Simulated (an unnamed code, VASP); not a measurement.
# EuO in two plane-wave programs

One calculation is typed for both programs; each brings its own data sets and cutoff. How far apart do they land? The cell is taken from a series of VASP runs on this material, whose earlier steps may have relaxed, scaled or displaced it; both programs get it as it stands.

Main program and level: unnamed code; plane waves, with VASP 6.6.1 beside it; band structure at PBEsol, DFT+U and single point at PBEsol, DFT+U.

## Step 1: Set-up

It takes space group Fm-3m (No. 225, cubic). Conventional cell: a = 5.072 Å, b = 5.072 Å, c = 5.072 Å, α = 90.00°, β = 90.00°, γ = 90.00°. Nearest to Eu lie 6 O at 2.54 Å. Nearest to O lie 6 Eu at 2.54 Å. Farther neighbours and most contacts between anions are not listed.

Structure file:

```xyz
2
Lattice="0.0000 2.5360 2.5360 2.5360 0.0000 2.5360 2.5360 2.5360 0.0000" Properties=species:S:1:pos:R:3 pbc="T T T"
Eu    0.0000    0.0000    0.0000
O     2.5360    2.5360    2.5360
```

## Step 2: VASP: band structure, PBEsol, DFT+U

With cell and atoms fixed, the geometry can't cause a difference; cores, projectors, grids and the points listed under the comparison can.

Lines of VASP's logs that name or quote its potential files are left out.

The input, INCAR:

```
SYSTEM = EuO
PREC = Accurate
ENCUT = 520
EDIFF = 1E-06
NELM = 150
ISMEAR = 0
SIGMA = 0.05
LREAL = .FALSE.
ALGO = Normal
GGA = PS
NBANDS = 28
ISPIN = 2
MAGMOM = 6.728 -0.104
LDAU = .TRUE.
LDAUTYPE = 2
LDAUL = 3 -1
LDAUU = 6 0
LDAUJ = 0 0
LDAUPRINT = 1
LASPH = .TRUE.
LMAXMIX = 6
AMIX = 0.2
BMIX = 1E-04
AMIX_MAG = 0.8
BMIX_MAG = 1E-04
LORBIT = 11
LWAVE = .FALSE.
LCHARG = .FALSE.
KPAR = 4
```

The input, POSCAR:

```
EuO
1.0
    0.0000000000      2.5359563305      2.5359563305
    2.5359563305      0.0000000000      2.5359563305
    2.5359563305      2.5359563305      0.0000000000
Eu O
1 1
Direct
    0.0000000000      0.0000000000      0.0000000000
    0.5000000000      0.5000000000      0.5000000000
```

The input, KPOINTS:

```
Automatic mesh
0
Gamma
8 8 8
0 0 0
```

The input, KPOINTS_OPT:

```
Line mode
16
Line-mode
Reciprocal
  0.00000000   0.00000000   0.00000000 GAMMA
  0.50000000   0.00000000   0.50000000 X

  0.50000000   0.00000000   0.50000000 X
  0.50000000   0.25000000   0.75000000 W

  0.50000000   0.25000000   0.75000000 W
  0.37500000   0.37500000   0.75000000 K

  0.37500000   0.37500000   0.75000000 K
  0.00000000   0.00000000   0.00000000 GAMMA

  0.00000000   0.00000000   0.00000000 GAMMA
  0.50000000   0.50000000   0.50000000 L

  0.50000000   0.50000000   0.50000000 L
  0.62500000   0.25000000   0.62500000 U

  0.62500000   0.25000000   0.62500000 U
  0.50000000   0.25000000   0.75000000 W

  0.50000000   0.25000000   0.75000000 W
  0.50000000   0.50000000   0.50000000 L

  0.50000000   0.50000000   0.50000000 L
  0.37500000   0.37500000   0.75000000 K

  0.62500000   0.25000000   0.62500000 U
  0.50000000   0.00000000   0.50000000 X
```

Potentials, in the order of the species: Eu and O (PBE family, release 64).

Run with:

```sh
> mpirun -np 4 vasp_std
```

Numbers of over 12 decimals in the logs are rounded to 6 here.

What it wrote:

```text
[banner, memory and clock lines left out]
running    4 mpi-ranks, on    1 nodes
 distrk:  each k-point on    1 cores,    4 groups
 distr:  one band on    1 cores,    1 groups

 POSCAR found type information on POSCAR EuO
 POSCAR found :  2 types and       2 ions
|                                                                             |
|               ----> ADVICE to this user running VASP <----                  |
|                                                                             |
|     You enforced a specific xc type in the INCAR file but a different       |
|     [... a line on the potential file left out ...]
|     I HOPE YOU KNOW WHAT YOU ARE DOING!                                     |
|                                                                             |

 LDA part: xc-table for (Slater+PW92), standard interpolation
 POSCAR, INCAR and KPOINTS ok, starting setup
 FFT: planning ... GRIDC
 FFT: planning ... GRID_SOFT
 FFT: planning ... GRID
 WAVECAR not read
 entering main loop
       N       E                     dE             d eps       ncg     rms          rms(c)
DAV:   1     0.160293104586E+03    0.16029E+03   -0.80006E+03  4776   0.379E+03
DAV:   2     0.318038240690E+01   -0.15711E+03   -0.13437E+03  4568   0.425E+02
DAV:   3    -0.142678339853E+02   -0.17448E+02   -0.16914E+02  4460   0.988E+01
DAV:   4    -0.167748487486E+02   -0.25070E+01   -0.24806E+01  6228   0.225E+01
DAV:   5    -0.168312322134E+02   -0.56383E-01   -0.56348E-01  4768   0.500E+00    0.320E+01
DAV:   6    -0.219022281624E+02   -0.50710E+01   -0.38267E+00  4804   0.274E+01    0.215E+01
DAV:   7    -0.218793709280E+02    0.22857E-01   -0.72695E-01  4828   0.113E+01    0.163E+01
DAV:   8    -0.217695476692E+02    0.10982E+00   -0.41153E-01  5008   0.129E+01    0.130E+01
DAV:   9    -0.217676395559E+02    0.19081E-02   -0.50826E-02  5492   0.242E+00    0.907E+00
DAV:  10    -0.217633520095E+02    0.42875E-02   -0.14900E-02  5268   0.165E+00    0.398E+00
DAV:  11    -0.217657281404E+02   -0.23761E-02   -0.40433E-03  5064   0.798E-01    0.169E+00
DAV:  12    -0.217649684018E+02    0.75974E-03   -0.53035E-03  4948   0.134E+00    0.305E-01
DAV:  13    -0.217649759672E+02   -0.75654E-05   -0.24750E-04  5616   0.107E-01    0.395E-01
DAV:  14    -0.217649685147E+02    0.74525E-05   -0.12163E-05  5044   0.296E-02    0.353E-01
DAV:  15    -0.217649359706E+02    0.32544E-04   -0.22406E-05  4872   0.512E-02    0.824E-02
DAV:  16    -0.217649393518E+02   -0.33812E-05   -0.13594E-05  5388   0.740E-02    0.151E-01
DAV:  17    -0.217649401251E+02   -0.77323E-06   -0.57784E-06  4768   0.291E-02
   1 F= -.21764940E+02 E0= -.21764871E+02  d E =-.137338E-03  mag=     7.0000
 Start KPOINTS_OPT (optional k-point list driver)
k-point batch [1-29\160]
       N       E                     dE             ncg
DAV:   1     0.722571568355E+03   -0.18895E+05     4772
DAV:   2    -0.349345668313E+04   -0.42160E+04     4496
DAV:   3    -0.393734870211E+04   -0.44389E+03     4524
DAV:   4    -0.398470828737E+04   -0.47360E+02     6296
DAV:   5    -0.398625938582E+04   -0.15511E+01     5028
DAV:   6    -0.398634569045E+04   -0.86305E-01     5288
DAV:   7    -0.398635155912E+04   -0.58687E-02     4876
DAV:   8    -0.398635170243E+04   -0.14331E-03     5268
DAV:   9    -0.398635170721E+04   -0.47774E-05     3732
DAV:  10    -0.398635170741E+04   -0.19874E-06     2568
[...]
k-point batch [146-160\160]
       N       E                     dE             ncg
DAV:   1     0.123659175031E+05   -0.13636E+05     2464
DAV:   2     0.102559584618E+05   -0.21100E+04     2384
DAV:   3     0.100257277575E+05   -0.23023E+03     2416
DAV:   4     0.100015827666E+05   -0.24145E+02     3196
```

OUTCAR, selected parts (step 2):

```text
ion  position               nearest neighbor table
   1  0.000  0.000  0.000-   2 2.54   2 2.54   2 2.54   2 2.54   2 2.54   2 2.54
   2  0.500  0.500  0.500-   1 2.54   1 2.54   1 2.54   1 2.54   1 2.54   1 2.54

  LATTYP: Found a face centered cubic cell.
 ALAT       =     5.0719126610

 Subroutine GETGRP returns: Found 48 space group operations
 (whereof 48 operations were pure point group operations)

The static configuration has the point symmetry O_h .

 Found     29 irreducible k-points:

   k-points           NKPTS =     29   k-points in BZ     NKDIM =     29   number of bands    NBANDS=     28

   dimension x,y,z NGX =    28 NGY =   28 NGZ =   28
   dimension x,y,z NGXF=    56 NGYF=   56 NGZF=   56

   ENCUT  =  520.0 eV  38.22 Ry    6.18 a.u.   6.67  6.67  6.67*2*pi/ulx,y,z

   NELECT =      23.0000    total number of electrons

 k-points in reciprocal lattice and weights: Automatic mesh
   0.00000000  0.00000000  0.00000000       0.002
   0.12500000  0.00000000  0.00000000       0.016
   0.25000000  0.00000000  0.00000000       0.016
   0.37500000  0.00000000  0.00000000       0.016
   0.50000000  0.00000000  0.00000000       0.008
   0.12500000  0.12500000  0.00000000       0.012
   0.25000000  0.12500000  0.00000000       0.047
   0.37500000  0.12500000  0.00000000       0.047
   0.50000000  0.12500000  0.00000000       0.047
[...]
-0.37500000  0.50000000  0.12500000       0.023
  -0.25000000  0.50000000  0.25000000       0.012

atom =   1  type =  1  l = 3

 onsite density matrix

spin component  1

  0.9701 -0.0000 -0.0023 -0.0000 -0.0000  0.0000 -0.0000
 -0.0000  0.9572 -0.0000 -0.0000  0.0000 -0.0000 -0.0000
 -0.0023 -0.0000  0.9713  0.0000  0.0000 -0.0000 -0.0000
 -0.0000 -0.0000  0.0000  0.9684 -0.0000  0.0000 -0.0000
 -0.0000  0.0000  0.0000 -0.0000  0.9713  0.0000  0.0023
  0.0000 -0.0000 -0.0000  0.0000  0.0000  0.9731 -0.0000
 -0.0000 -0.0000 -0.0000 -0.0000  0.0023 -0.0000  0.9701

spin component  2

  0.0038 -0.0000  0.0018 -0.0000  0.0000 -0.0000  0.0000
 -0.0000  0.0000  0.0000  0.0000 -0.0000  0.0000  0.0000
  0.0018  0.0000  0.0029 -0.0000  0.0000  0.0000 -0.0000
 -0.0000  0.0000 -0.0000  0.0052  0.0000  0.0000 -0.0000
  0.0000 -0.0000  0.0000  0.0000  0.0029  0.0000 -0.0018
 -0.0000  0.0000  0.0000  0.0000  0.0000  0.0015  0.0000
  0.0000  0.0000 -0.0000 -0.0000 -0.0018  0.0000  0.0038

 occupancies and eigenvectors

  o =  0.0000  v =  0.0000  0.0000  0.0000  0.0000  0.0000  0.0000  0.0000  0.0000  1.0000 -0.0000 -0.0000 -0.0000 -0.0000 -0.0000      0.0000  0.0000  0.0000  0.0000  0.0000  0.0000  0.0000  0.0000  0.0000  0.0000  0.0000  0.0000  0.0000  0.0000
  o =  0.0015  v =  0.0000  0.0000  0.0000  0.0000  0.0000  0.0000  0.0000 -0.0057  0.0000  0.0073  0.0000  0.7905  0.0000  0.6123      0.0000  0.0000  0.0000  0.0000  0.0000  0.0000  0.0000  0.0000  0.0000  0.0000  0.0000  0.0000  0.0000  0.0000
  o =  0.0015  v =  0.0000  0.0000  0.0000  0.0000  0.0000  0.0000  0.0000 -0.6123  0.0000  0.7904  0.0000 -0.0073 -0.0152 -0.0057      0.0000  0.0000  0.0000  0.0000  0.0000  0.0000  0.0000  0.0000  0.0000  0.0000  0.0000  0.0000  0.0000  0.0000
  o =  0.0015  v =  0.0000  0.0000  0.0000  0.0000  0.0000  0.0000  0.0000 -0.0093  0.0000  0.0120 -0.0000 -0.0001  0.9999 -0.0001      0.0000  0.0000  0.0000  0.0000  0.0000  0.0000  0.0000  0.0000  0.0000  0.0000  0.0000  0.0000  0.0000  0.0000
  o =  0.0052  v =  0.0000  0.0000  0.0000  0.0000  0.0000  0.0000  0.0000  0.0009  0.0000  0.0007  1.0000 -0.0006  0.0000  0.0008      0.0000  0.0000  0.0000  0.0000  0.0000  0.0000  0.0000  0.0000  0.0000  0.0000  0.0000  0.0000  0.0000  0.0000
  o =  0.0052  v =  0.0000  0.0000  0.0000  0.0000  0.0000  0.0000  0.0000 -0.0184 -0.0000 -0.0142  0.0010  0.6122  0.0000 -0.7904      0.0000  0.0000  0.0000  0.0000  0.0000  0.0000  0.0000  0.0000  0.0000  0.0000  0.0000  0.0000  0.0000  0.0000
  o =  0.0052  v =  0.0000  0.0000  0.0000  0.0000  0.0000  0.0000  0.0000 -0.7904 -0.0000 -0.6122  0.0011 -0.0142 -0.0000  0.0184      0.0000  0.0000  0.0000  0.0000  0.0000  0.0000  0.0000  0.0000  0.0000  0.0000  0.0000  0.0000  0.0000  0.0000
  o =  0.9572  v = -0.0000  1.0000 -0.0000  0.0000 -0.0000  0.0000  0.0000  0.0000  0.0000  0.0000  0.0000  0.0000  0.0000  0.0000      0.0000  0.0000  0.0000  0.0000  0.0000  0.0000  0.0000  0.0000  0.0000  0.0000  0.0000  0.0000  0.0000  0.0000
  o =  0.9684  v = -0.0081  0.0000 -0.0063 -0.9840  0.1088  0.0000 -0.1404  0.0000  0.0000  0.0000  0.0000  0.0000  0.0000  0.0000      0.0000  0.0000  0.0000  0.0000  0.0000  0.0000  0.0000  0.0000  0.0000  0.0000  0.0000  0.0000  0.0000  0.0000
  o =  0.9684  v =  0.7905  0.0000  0.6123 -0.0117 -0.0041  0.0000  0.0053  0.0000  0.0000  0.0000  0.0000  0.0000  0.0000  0.0000      0.0000  0.0000  0.0000  0.0000  0.0000  0.0000  0.0000  0.0000  0.0000  0.0000  0.0000  0.0000  0.0000  0.0000
  o =  0.9684  v =  0.0069  0.0000  0.0053  0.1776  0.6026 -0.0000 -0.7780  0.0000  0.0000  0.0000  0.0000  0.0000  0.0000  0.0000      0.0000  0.0000  0.0000  0.0000  0.0000  0.0000  0.0000  0.0000  0.0000  0.0000  0.0000  0.0000  0.0000  0.0000
  o =  0.9731  v = -0.0230 -0.0000  0.0298  0.0000 -0.3676  0.8845 -0.2847  0.0000  0.0000  0.0000  0.0000  0.0000  0.0000  0.0000      0.0000  0.0000  0.0000  0.0000  0.0000  0.0000  0.0000  0.0000  0.0000  0.0000  0.0000  0.0000  0.0000  0.0000
  o =  0.9731  v =  0.6119 -0.0000 -0.7900 -0.0000 -0.0138  0.0333 -0.0107  0.0000  0.0000  0.0000  0.0000  0.0000  0.0000  0.0000      0.0000  0.0000  0.0000  0.0000  0.0000  0.0000  0.0000  0.0000  0.0000  0.0000  0.0000  0.0000  0.0000  0.0000
  o =  0.9731  v =  0.0000 -0.0000  0.0000  0.0000 -0.6998 -0.4653 -0.5421  0.0000  0.0000  0.0000  0.0000  0.0000  0.0000  0.0000      0.0000  0.0000  0.0000  0.0000  0.0000  0.0000  0.0000  0.0000  0.0000  0.0000  0.0000  0.0000  0.0000  0.0000

 average (electrostatic) potential at core
       1 -36.4234       2 -71.2268

 E-fermi :   3.7975

 spin component 1
 k-point     1 :       0.0000    0.0000    0.0000
  band No.  band energies     occupation
    ...
      8       0.6041      1.00000
      9       2.9305      1.00000
     10       3.2833      1.00000
     11       3.2833      1.00000
     12       3.2833      1.00000
     13       3.8291      0.18533
     14       3.8291      0.18533
     15       3.8291      0.18533
     16       4.6900      0.00000
     17       6.5825      0.00000
    ...

 k-point     2 :       0.1250    0.0000    0.0000
  band No.  band energies     occupation
    ...
     11       3.2321      1.00000
     12       3.2846      1.00000
     13       3.6185      1.00000
     14       3.6845      0.99930
     15       3.6845      0.99930
     16       5.5153      0.00000
     17       6.5786      0.00000
     18       6.9548      0.00000
     19       6.9548      0.00000
     20       9.4592      0.00000
    ...

 k-point     3 :       0.2500    0.0000    0.0000
  band No.  band energies     occupation
    ...
     11       3.1326      1.00000
     12       3.2879      1.00000
     13       3.3969      1.00000
     14       3.4461      1.00000
     15       3.4461      1.00000
     16       6.7231      0.00000
     17       7.2054      0.00000
     18       7.9077      0.00000
     19       7.9077      0.00000
     20      10.6828      0.00000
    ...

 k-point     4 :       0.3750    0.0000    0.0000
  band No.  band energies     occupation
    ...
     11       3.0523      1.00000
     12       3.2913      1.00000
     13       3.2989      1.00000
     14       3.2989      1.00000
     15       3.3083      1.00000
     16       7.0707      0.00000
     17       8.9762      0.00000
     18       9.0128      0.00000
     19       9.0128      0.00000
     20      12.1355      0.00000
    ...

 k-point     5 :       0.5000    0.0000    0.0000
  band No.  band energies     occupation
    ...
     11       3.0302      1.00000
     12       3.2547      1.00000
     13       3.2547      1.00000
     14       3.2926      1.00000
     15       3.3005      1.00000
     16       7.2840      0.00000
     17       9.5399      0.00000
     18       9.5399      0.00000
     19       9.8400      0.00000
     20      13.0672      0.00000
    ...

 k-point     6 :       0.1250    0.1250    0.0000
  band No.  band energies     occupation
    ...
     11       3.2349      1.00000
     12       3.2440      1.00000
     13       3.5349      1.00000
     14       3.7377      0.95466
     15       3.7377      0.95466
     16       5.5318      0.00000
     17       5.9593      0.00000
     18       7.3728      0.00000
     19       7.3728      0.00000
     20       9.1980      0.00000
    ...

  Total       -0.0203223     -0.0203223     -0.0203223     -0.0000000      0.0000000     -0.0000000
  in kB       -0.9982258     -0.9982258     -0.9982258     -0.0000000      0.0000000     -0.0000000
  external PRESSURE =      -0.9982258 kB  Pullay stress =       0.0000000 kB

  energy-cutoff  :      520.00
  volume of cell :       32.62
      direct lattice vectors                 reciprocal lattice vectors
     0.000000000  2.535956330  2.535956330    -0.197164278  0.197164278  0.197164278
     2.535956330  0.000000000  2.535956330     0.197164278 -0.197164278  0.197164278
     2.535956330  2.535956330  0.000000000     0.197164278  0.197164278 -0.197164278

 POSITION                                       TOTAL-FORCE (eV/Angst)
 -----------------------------------------------------------------------------------
      0.00000      0.00000      0.00000         0.000000      0.000000      0.000000
      2.53596      2.53596      2.53596         0.000000      0.000000     -0.000000
 -----------------------------------------------------------------------------------
    total drift:                                0.000000      0.000000      0.000000

  FREE ENERGIE OF THE ION-ELECTRON SYSTEM (eV)
  ---------------------------------------------------
  free  energy   TOTEN  =       -21.7649401251 eV

  energy  without entropy=      -21.7648027866  energy(sigma->0) =      -21.76487146

 total charge
# of ion       s       p       d       f       tot
--------------------------------------------------
    1        2.031   5.773   0.338   6.793  14.934
    2        1.551   3.398   0.000   0.000   4.950
--------------------------------------------------
tot          3.582   9.171   0.338   6.793  19.884

 magnetization (x)
# of ion       s       p       d       f       tot
--------------------------------------------------
    1       -0.011  -0.099   0.084   6.755   6.729
    2       -0.006  -0.098   0.000   0.000  -0.104
--------------------------------------------------
tot         -0.017  -0.197   0.084   6.755   6.624

[... 6 further parts left out ...]
```

The cell holds one magnetic atom, so no antiferromagnetic order fits into it.

(Continued in part 2 of 3.)

[Lines on the potential files, build, host, timing and source positions are cut from VASP's logs without a mark.]

[Logs are printed without paths, hosts, clocks, repeated set-up lines and the standing remarks that a program may print on its own settings, such as how far it seeks lower states.]

[Hosts, paths, dates, database ids (printed as entryN), source tags and the programs' standing remarks are cut or masked in the printed files.]
